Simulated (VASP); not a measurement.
# Cu (Copper): heat capacity and expansion from phonons, part 5 of 6

Wanted: volume, bulk modulus and heat capacity of Cu (Copper) against temperature. The start is a cell from a database of measured crystal structures.

VASP 6.6.1; PBEsol; plane waves and PAW (Cu).

So far. Step 10 (Static energy at fixed volume, volume scale 0.98): Little changed from the start: no atom moved by 0.005 Å and no cell edge by 0.1 %.

## Step 11: Force constants in the supercell, volume scale 0.98

System of this step: Cu (Copper). The cell holds 64 atoms: 64 Cu. Cell: a = 10.013 Å, b = 10.013 Å, c = 10.013 Å, α = 60.0°, β = 60.0°, γ = 60.0°. It derives from Cu (Copper), repeated 4×4×4.

INCAR

```
SYSTEM = Cu
PREC = Accurate
ENCUT = 400
EDIFF = 1E-07
NELM = 100
ISMEAR = 1
SIGMA = 0.15
LREAL = Auto
ALGO = Normal
GGA = PS
LASPH = .TRUE.
LWAVE = .FALSE.
LCHARG = .FALSE.
KPAR = 12
IBRION = 6
NSW = 1
NFREE = 2
POTIM = 0.015
ISIF = 0
ADDGRID = .TRUE.
```

POSCAR

```
Cu
1.0
    0.0000000000      7.0802102200      7.0802102200
    7.0802102200      0.0000000000      7.0802102200
    7.0802102200      7.0802102200      0.0000000000
Cu
64
Direct
    0.0000000000      0.0000000000      0.0000000000
    0.0000000000      0.0000000000      0.2500000000
    0.0000000000      0.0000000000      0.5000000000
    0.0000000000      0.0000000000      0.7500000000
    0.0000000000      0.2500000000      0.0000000000
    0.0000000000      0.2500000000      0.2500000000
    0.0000000000      0.2500000000      0.5000000000
    0.0000000000      0.2500000000      0.7500000000
    0.0000000000      0.5000000000      0.0000000000
    0.0000000000      0.5000000000      0.2500000000
    0.0000000000      0.5000000000      0.5000000000
    0.0000000000      0.5000000000      0.7500000000
    0.0000000000      0.7500000000      0.0000000000
    0.0000000000      0.7500000000      0.2500000000
    0.0000000000      0.7500000000      0.5000000000
    0.0000000000      0.7500000000      0.7500000000
    0.2500000000      0.0000000000      0.0000000000
    0.2500000000      0.0000000000      0.2500000000
    0.2500000000      0.0000000000      0.5000000000
    0.2500000000      0.0000000000      0.7500000000
    0.2500000000      0.2500000000      0.0000000000
    0.2500000000      0.2500000000      0.2500000000
    0.2500000000      0.2500000000      0.5000000000
    0.2500000000      0.2500000000      0.7500000000
    0.2500000000      0.5000000000      0.0000000000
    0.2500000000      0.5000000000      0.2500000000
    0.2500000000      0.5000000000      0.5000000000
    0.2500000000      0.5000000000      0.7500000000
    0.2500000000      0.7500000000      0.0000000000
    0.2500000000      0.7500000000      0.2500000000
    0.2500000000      0.7500000000      0.5000000000
    0.2500000000      0.7500000000      0.7500000000
    0.5000000000      0.0000000000      0.0000000000
    0.5000000000      0.0000000000      0.2500000000
    0.5000000000      0.0000000000      0.5000000000
    0.5000000000      0.0000000000      0.7500000000
    0.5000000000      0.2500000000      0.0000000000
    0.5000000000      0.2500000000      0.2500000000
    0.5000000000      0.2500000000      0.5000000000
    0.5000000000      0.2500000000      0.7500000000
    0.5000000000      0.5000000000      0.0000000000
    0.5000000000      0.5000000000      0.2500000000
    0.5000000000      0.5000000000      0.5000000000
    0.5000000000      0.5000000000      0.7500000000
    0.5000000000      0.7500000000      0.0000000000
    0.5000000000      0.7500000000      0.2500000000
    0.5000000000      0.7500000000      0.5000000000
    0.5000000000      0.7500000000      0.7500000000
    0.7500000000      0.0000000000      0.0000000000
    0.7500000000      0.0000000000      0.2500000000
    0.7500000000      0.0000000000      0.5000000000
    0.7500000000      0.0000000000      0.7500000000
    0.7500000000      0.2500000000      0.0000000000
    0.7500000000      0.2500000000      0.2500000000
    0.7500000000      0.2500000000      0.5000000000
    0.7500000000      0.2500000000      0.7500000000
    0.7500000000      0.5000000000      0.0000000000
    0.7500000000      0.5000000000      0.2500000000
    0.7500000000      0.5000000000      0.5000000000
    0.7500000000      0.5000000000      0.7500000000
    0.7500000000      0.7500000000      0.0000000000
    0.7500000000      0.7500000000      0.2500000000
    0.7500000000      0.7500000000      0.5000000000
    0.7500000000      0.7500000000      0.7500000000
```

KPOINTS

```
Automatic mesh
0
Gamma
4 4 4
0 0 0
```

PAW data sets: Cu (PBE family, release 64).

Run with:

```bash
> mpirun -np 12 vasp_std
```

Log:

```text
[... set-up lines as in an earlier step ...]
 entering main loop
       N       E                     dE             d eps       ncg     rms          rms(c)
DAV:   1     0.751297640584E+04    0.75130E+04   -0.22349E+05  6752   0.251E+03
DAV:   2     0.121352396298E+04   -0.62995E+04   -0.60866E+04  6752   0.600E+02
DAV:   3    -0.205727754647E+03   -0.14193E+04   -0.13244E+04  6752   0.292E+02
DAV:   4    -0.342294782791E+03   -0.13657E+03   -0.12672E+03  7080   0.120E+02
[...]
DAV:  14    -0.275576842213E+03    0.62880E-06   -0.27893E-07  5160   0.144E-03    0.663E-04
DAV:  15    -0.275576842074E+03    0.13875E-06   -0.27402E-08  3640   0.753E-04    0.723E-05
DAV:  16    -0.275576842018E+03    0.56782E-07   -0.89698E-09  3640   0.224E-04
   1 F= -.27557684E+03 E0= -.27557782E+03  d E =0.293411E-02
 Found     1 degrees of freedom:
 Finite differences POTIM= 0.01500 DOF=   1
[...]
N       E                     dE             d eps       ncg     rms          rms(c)
DAV:   1    -0.275573893265E+03    0.29488E-02   -0.12722E+00 11242   0.180E+00    0.751E-02
[...]
DAV:   9    -0.275575895856E+03    0.76485E-07   -0.11024E-06 12938   0.882E-03    0.123E-03
DAV:  10    -0.275575895813E+03    0.42448E-07   -0.14021E-07  6434   0.460E-03
   2 F= -.27557590E+03 E0= -.27557687E+03  d E =0.293662E-02
 Finite differences progress:
  Degree of freedom:   1/  1
  Displacement:        1/  2
  Total:               1/  2
[...]
N       E                     dE             d eps       ncg     rms          rms(c)
DAV:   1    -0.275568645544E+03    0.72503E-02   -0.44342E+00 11228   0.331E+00    0.156E-01
DAV:   2    -0.275576505147E+03   -0.78596E-02   -0.83017E-02 16640   0.102E+00    0.199E-01
DAV:   3    -0.275576346703E+03    0.15844E-03   -0.33485E-03 11690   0.541E-01    0.132E-01
DAV:   4    -0.275576143773E+03    0.20293E-03   -0.57161E-04 12936   0.166E-01    0.102E-01
[...]
DAV:   9    -0.275575895918E+03    0.43301E-06   -0.42243E-06 18448   0.152E-02    0.208E-03
DAV:  10    -0.275575895817E+03    0.10058E-06   -0.49391E-07 11522   0.793E-03    0.127E-03
DAV:  11    -0.275575895805E+03    0.12340E-07   -0.35507E-07  9478   0.630E-03
   3 F= -.27557590E+03 E0= -.27557687E+03  d E =0.293660E-02
 Finite differences progress:
  Degree of freedom:   1/  1
  Displacement:        2/  2
  Total:               2/  2
```

Wall time 31 min (12 MPI ranks of Intel Xeon 6975P-C (Granite Rapids), shared host); peak memory 38 GiB.

From OUTCAR (step 11):

```text
 POSITION                                       TOTAL-FORCE (eV/Angst)
 -----------------------------------------------------------------------------------
     -0.01500      0.00000      0.00000         0.125553     -0.000000      0.000000
      1.77005      1.77005      0.00000        -0.015532     -0.017410      0.000000
      3.54011      3.54011      0.00000        -0.000142     -0.000387      0.000000
      5.31016      5.31016      0.00000        -0.016250     -0.018426      0.000000
      1.77005      0.00000      1.77005        -0.015532     -0.000000     -0.017410
      3.54011      1.77005      1.77005        -0.000565     -0.000266     -0.000266
      5.31016      3.54011      1.77005        -0.000174     -0.000285      0.000169
      7.08021      5.31016      1.77005         0.002037      0.000053     -0.000053
      3.54011      0.00000      3.54011        -0.000142     -0.000000     -0.000387
      5.31016      1.77005      3.54011        -0.000174      0.000169     -0.000285
      7.08021      3.54011      3.54011         0.000125     -0.000000      0.000000
      8.85026      5.31016      3.54011        -0.000173      0.000176     -0.000250
      5.31016      0.00000      5.31016        -0.016250     -0.000000     -0.018426
      7.08021      1.77005      5.31016         0.002037     -0.000053      0.000053
[...]
-----------------------------------------------------------------------------------
    total drift:                                0.000044      0.000000      0.000000

  FREE ENERGIE OF THE ION-ELECTRON SYSTEM (eV)
  ---------------------------------------------------
  free  energy   TOTEN  =      -275.5758958049 eV

  energy  without entropy=     -275.5788324063  energy(sigma->0) =     -275.57687467

[... 1 part as in an earlier step ...]

[... 2 further parts left out ...]
[key lines of the parts left out:]
E-fermi :   8.1657
```

## Step 12: Static energy at fixed volume, volume scale 1.06

System of this step: Cu (Copper). Symmetry: Fm-3m, No. 225, cubic system. The conventional cell has a = 3.634 Å, b = 3.634 Å, c = 3.634 Å, α = 90.00°, β = 90.00°, γ = 90.00°. Nearest to Cu lie 12 Cu at 2.57 Å.

INCAR

```
SYSTEM = Cu
PREC = Accurate
ENCUT = 400
EDIFF = 1E-08
NELM = 100
ISMEAR = 1
SIGMA = 0.15
LREAL = .FALSE.
ALGO = Normal
GGA = PS
NBANDS = 11
LASPH = .TRUE.
LORBIT = 11
LWAVE = .FALSE.
LCHARG = .FALSE.
KPAR = 12
IBRION = 2
NSW = 30
ISIF = 4
EDIFFG = -0.002
```

POSCAR

```
Cu
1.0
    0.0000000000      1.8169630317      1.8169630317
    1.8169630317      0.0000000000      1.8169630317
    1.8169630317      1.8169630317      0.0000000000
Cu
1
Direct
    0.0000000000      0.0000000000      0.0000000000
```

KPOINTS

```
Automatic mesh
0
Gamma
16 16 16
0 0 0
```

Run with:

```bash
> mpirun -np 12 vasp_std
```

Log:

```text
[... set-up lines as in an earlier step ...]
 entering main loop
       N       E                     dE             d eps       ncg     rms          rms(c)
DAV:   1     0.359343244436E+02    0.35934E+02   -0.46428E+03  3481   0.137E+03
DAV:   2    -0.449956103482E+01   -0.40434E+02   -0.37397E+02  3262   0.182E+02
DAV:   3    -0.535928398326E+01   -0.85972E+00   -0.85553E+00  3624   0.341E+01
DAV:   4    -0.536473135898E+01   -0.54474E-02   -0.54465E-02  3572   0.234E+00
[...]
DAV:  12    -0.429341624406E+01    0.35394E-07   -0.29361E-08  2542   0.318E-03    0.818E-05
DAV:  13    -0.429341626717E+01   -0.23112E-07   -0.15192E-09  2051   0.463E-04    0.974E-06
DAV:  14    -0.429341626838E+01   -0.12112E-08   -0.19782E-10  1811   0.184E-04
   1 F= -.42934163E+01 E0= -.42933985E+01  d E =-.429342E+01
[...]
reached required accuracy - stopping structural energy minimisation
```

Wall time 4 s (12 MPI ranks); peak memory 1.4 GiB; 39 s of CPU time.

Parts of OUTCAR (step 12):

```text
  Total       -0.6385182     -0.6385182     -0.6385182      0.0000000     -0.0000000      0.0000000
  in kB      -85.2737953    -85.2737953    -85.2737953      0.0000000     -0.0000000      0.0000000
  external PRESSURE =     -85.2737953 kB  Pullay stress =       0.0000000 kB

 POSITION                                       TOTAL-FORCE (eV/Angst)
 -----------------------------------------------------------------------------------
      0.00000      0.00000      0.00000         0.000000     -0.000000     -0.000000
 -----------------------------------------------------------------------------------
    total drift:                                0.000000     -0.000000     -0.000000

  FREE ENERGIE OF THE ION-ELECTRON SYSTEM (eV)
  ---------------------------------------------------
  free  energy   TOTEN  =        -4.2934162684 eV

  energy  without entropy=       -4.2933629020  energy(sigma->0) =       -4.29339848

[... 2 parts as in an earlier step ...]

[... 2 further parts left out ...]
[key lines of the parts left out:]
E-fermi :   7.1505
```

## Step 13: Force constants in the supercell, volume scale 1.06

System of this step: Cu (Copper). The cell holds 64 atoms: 64 Cu. Cell: a = 10.278 Å, b = 10.278 Å, c = 10.278 Å, α = 60.0°, β = 60.0°, γ = 60.0°. It derives from Cu (Copper), repeated 4×4×4.

INCAR

```
SYSTEM = Cu
PREC = Accurate
ENCUT = 400
EDIFF = 1E-07
NELM = 100
ISMEAR = 1
SIGMA = 0.15
LREAL = Auto
ALGO = Normal
GGA = PS
LASPH = .TRUE.
LWAVE = .FALSE.
LCHARG = .FALSE.
KPAR = 12
IBRION = 6
NSW = 1
NFREE = 2
POTIM = 0.015
ISIF = 0
ADDGRID = .TRUE.
```

POSCAR

```
Cu
1.0
    0.0000000000      7.2678521268      7.2678521268
    7.2678521268      0.0000000000      7.2678521268
    7.2678521268      7.2678521268      0.0000000000
Cu
64
Direct
    0.0000000000      0.0000000000      0.0000000000
    0.0000000000      0.0000000000      0.2500000000
    0.0000000000      0.0000000000      0.5000000000
    0.0000000000      0.0000000000      0.7500000000
    0.0000000000      0.2500000000      0.0000000000
    0.0000000000      0.2500000000      0.2500000000
    0.0000000000      0.2500000000      0.5000000000
    0.0000000000      0.2500000000      0.7500000000
    0.0000000000      0.5000000000      0.0000000000
    0.0000000000      0.5000000000      0.2500000000
    0.0000000000      0.5000000000      0.5000000000
    0.0000000000      0.5000000000      0.7500000000
    0.0000000000      0.7500000000      0.0000000000
    0.0000000000      0.7500000000      0.2500000000
    0.0000000000      0.7500000000      0.5000000000
    0.0000000000      0.7500000000      0.7500000000
    0.2500000000      0.0000000000      0.0000000000
    0.2500000000      0.0000000000      0.2500000000
    0.2500000000      0.0000000000      0.5000000000
    0.2500000000      0.0000000000      0.7500000000
    0.2500000000      0.2500000000      0.0000000000
    0.2500000000      0.2500000000      0.2500000000
    0.2500000000      0.2500000000      0.5000000000
    0.2500000000      0.2500000000      0.7500000000
    0.2500000000      0.5000000000      0.0000000000
    0.2500000000      0.5000000000      0.2500000000
    0.2500000000      0.5000000000      0.5000000000
    0.2500000000      0.5000000000      0.7500000000
    0.2500000000      0.7500000000      0.0000000000
    0.2500000000      0.7500000000      0.2500000000
    0.2500000000      0.7500000000      0.5000000000
    0.2500000000      0.7500000000      0.7500000000
    0.5000000000      0.0000000000      0.0000000000
    0.5000000000      0.0000000000      0.2500000000
    0.5000000000      0.0000000000      0.5000000000
    0.5000000000      0.0000000000      0.7500000000
    0.5000000000      0.2500000000      0.0000000000
    0.5000000000      0.2500000000      0.2500000000
    0.5000000000      0.2500000000      0.5000000000
    0.5000000000      0.2500000000      0.7500000000
    0.5000000000      0.5000000000      0.0000000000
    0.5000000000      0.5000000000      0.2500000000
    0.5000000000      0.5000000000      0.5000000000
    0.5000000000      0.5000000000      0.7500000000
    0.5000000000      0.7500000000      0.0000000000
    0.5000000000      0.7500000000      0.2500000000
    0.5000000000      0.7500000000      0.5000000000
    0.5000000000      0.7500000000      0.7500000000
    0.7500000000      0.0000000000      0.0000000000
    0.7500000000      0.0000000000      0.2500000000
    0.7500000000      0.0000000000      0.5000000000
    0.7500000000      0.0000000000      0.7500000000
    0.7500000000      0.2500000000      0.0000000000
    0.7500000000      0.2500000000      0.2500000000
    0.7500000000      0.2500000000      0.5000000000
    0.7500000000      0.2500000000      0.7500000000
    0.7500000000      0.5000000000      0.0000000000
    0.7500000000      0.5000000000      0.2500000000
    0.7500000000      0.5000000000      0.5000000000
    0.7500000000      0.5000000000      0.7500000000
    0.7500000000      0.7500000000      0.0000000000
    0.7500000000      0.7500000000      0.2500000000
    0.7500000000      0.7500000000      0.5000000000
    0.7500000000      0.7500000000      0.7500000000
```

KPOINTS

```
Automatic mesh
0
Gamma
4 4 4
0 0 0
```

Run with:

```bash
> mpirun -np 12 vasp_std
```

Log:

```text
[... set-up lines as in an earlier step ...]
 entering main loop
       N       E                     dE             d eps       ncg     rms          rms(c)
DAV:   1     0.739717856213E+04    0.73972E+04   -0.22632E+05  6752   0.245E+03
DAV:   2     0.115695770823E+04   -0.62402E+04   -0.60396E+04  6752   0.588E+02
DAV:   3    -0.212964389894E+03   -0.13699E+04   -0.12745E+04  6752   0.285E+02
DAV:   4    -0.339936519007E+03   -0.12697E+03   -0.11734E+03  7088   0.116E+02
[...]
DAV:  15    -0.274815276598E+03    0.18072E-06   -0.54329E-08  3712   0.117E-03    0.349E-04
DAV:  16    -0.274815276444E+03    0.15368E-06   -0.17130E-08  3664   0.332E-04    0.272E-05
DAV:  17    -0.274815276462E+03   -0.17331E-07   -0.49269E-09  3640   0.281E-04
   1 F= -.27481528E+03 E0= -.27481414E+03  d E =-.341862E-02
 Found     1 degrees of freedom:
 Finite differences POTIM= 0.01500 DOF=   1
[...]
N       E                     dE             d eps       ncg     rms          rms(c)
DAV:   1    -0.274812728847E+03    0.25476E-02   -0.12741E+00 11222   0.180E+00    0.699E-02
[...]
DAV:   9    -0.274814609147E+03    0.10064E-06   -0.97441E-07 14664   0.775E-03    0.117E-03
DAV:  10    -0.274814609101E+03    0.45184E-07   -0.10842E-07  6498   0.389E-03
   2 F= -.27481461E+03 E0= -.27481347E+03  d E =-.341984E-02
 Finite differences progress:
  Degree of freedom:   1/  1
  Displacement:        1/  2
  Total:               1/  2
[...]
N       E                     dE             d eps       ncg     rms          rms(c)
DAV:   1    -0.274807565905E+03    0.70432E-02   -0.44392E+00 11208   0.330E+00    0.146E-01
DAV:   2    -0.274815196816E+03   -0.76309E-02   -0.80006E-02 16696   0.102E+00    0.199E-01
DAV:   3    -0.274815000327E+03    0.19649E-03   -0.32515E-03 11658   0.542E-01    0.124E-01
DAV:   4    -0.274814858572E+03    0.14176E-03   -0.57001E-04 11896   0.141E-01    0.101E-01
[...]
DAV:   8    -0.274814609919E+03    0.79343E-06   -0.85463E-06 11872   0.277E-02    0.720E-03
DAV:   9    -0.274814609194E+03    0.72466E-06   -0.48361E-06 18840   0.168E-02    0.227E-03
DAV:  10    -0.274814609104E+03    0.90353E-07   -0.59823E-07 11680   0.778E-03
   3 F= -.27481461E+03 E0= -.27481347E+03  d E =-.341986E-02
 Finite differences progress:
  Degree of freedom:   1/  1
  Displacement:        2/  2
  Total:               2/  2
```

Wall time 36 min (12 MPI ranks); peak memory 40 GiB.

From OUTCAR (step 13):

```text
 POSITION                                       TOTAL-FORCE (eV/Angst)
 -----------------------------------------------------------------------------------
     -0.01500      0.00000      0.00000         0.088942      0.000000      0.000000
      1.81696      1.81696      0.00000        -0.010577     -0.011507      0.000000
      3.63393      3.63393      0.00000        -0.000010     -0.000113      0.000000
      5.45089      5.45089      0.00000        -0.011131     -0.012257      0.000000
      1.81696      0.00000      1.81696        -0.010577      0.000000     -0.011507
      3.63393      1.81696      1.81696        -0.000537     -0.000296     -0.000296
      5.45089      3.63393      1.81696        -0.000189     -0.000311      0.000161
      7.26785      5.45089      1.81696         0.001033      0.000028     -0.000028
      3.63393      0.00000      3.63393        -0.000010      0.000000     -0.000113
      5.45089      1.81696      3.63393        -0.000189      0.000161     -0.000311
      7.26785      3.63393      3.63393         0.000008      0.000000      0.000000
      9.08482      5.45089      3.63393        -0.000200      0.000176     -0.000279
      5.45089      0.00000      5.45089        -0.011131      0.000000     -0.012257
      7.26785      1.81696      5.45089         0.001033     -0.000028      0.000028
[...]
-----------------------------------------------------------------------------------
    total drift:                               -0.000006     -0.000000     -0.000000

  FREE ENERGIE OF THE ION-ELECTRON SYSTEM (eV)
  ---------------------------------------------------
  free  energy   TOTEN  =      -274.8146091040 eV

  energy  without entropy=     -274.8111892458  energy(sigma->0) =     -274.81346915

[... 1 part as in an earlier step ...]

[... 2 further parts left out ...]
[key lines of the parts left out:]
E-fermi :   7.1504
```

(Part 5 of 6 ends here.)

[Lines on the potential files, build, host, timing and source positions are cut from VASP's logs without a mark.]

[Logs are printed without paths, hosts, clocks, repeated set-up lines and the standing remarks that a program may print on its own settings, such as how far it seeks lower states.]

[Hosts, paths, dates, database ids (printed as entryN), source tags and the programs' standing remarks are cut or masked in the printed files.]

[In band tables of VASP the shares of atoms and orbitals are scaled to a sum of 1 inside the atoms' spheres.]
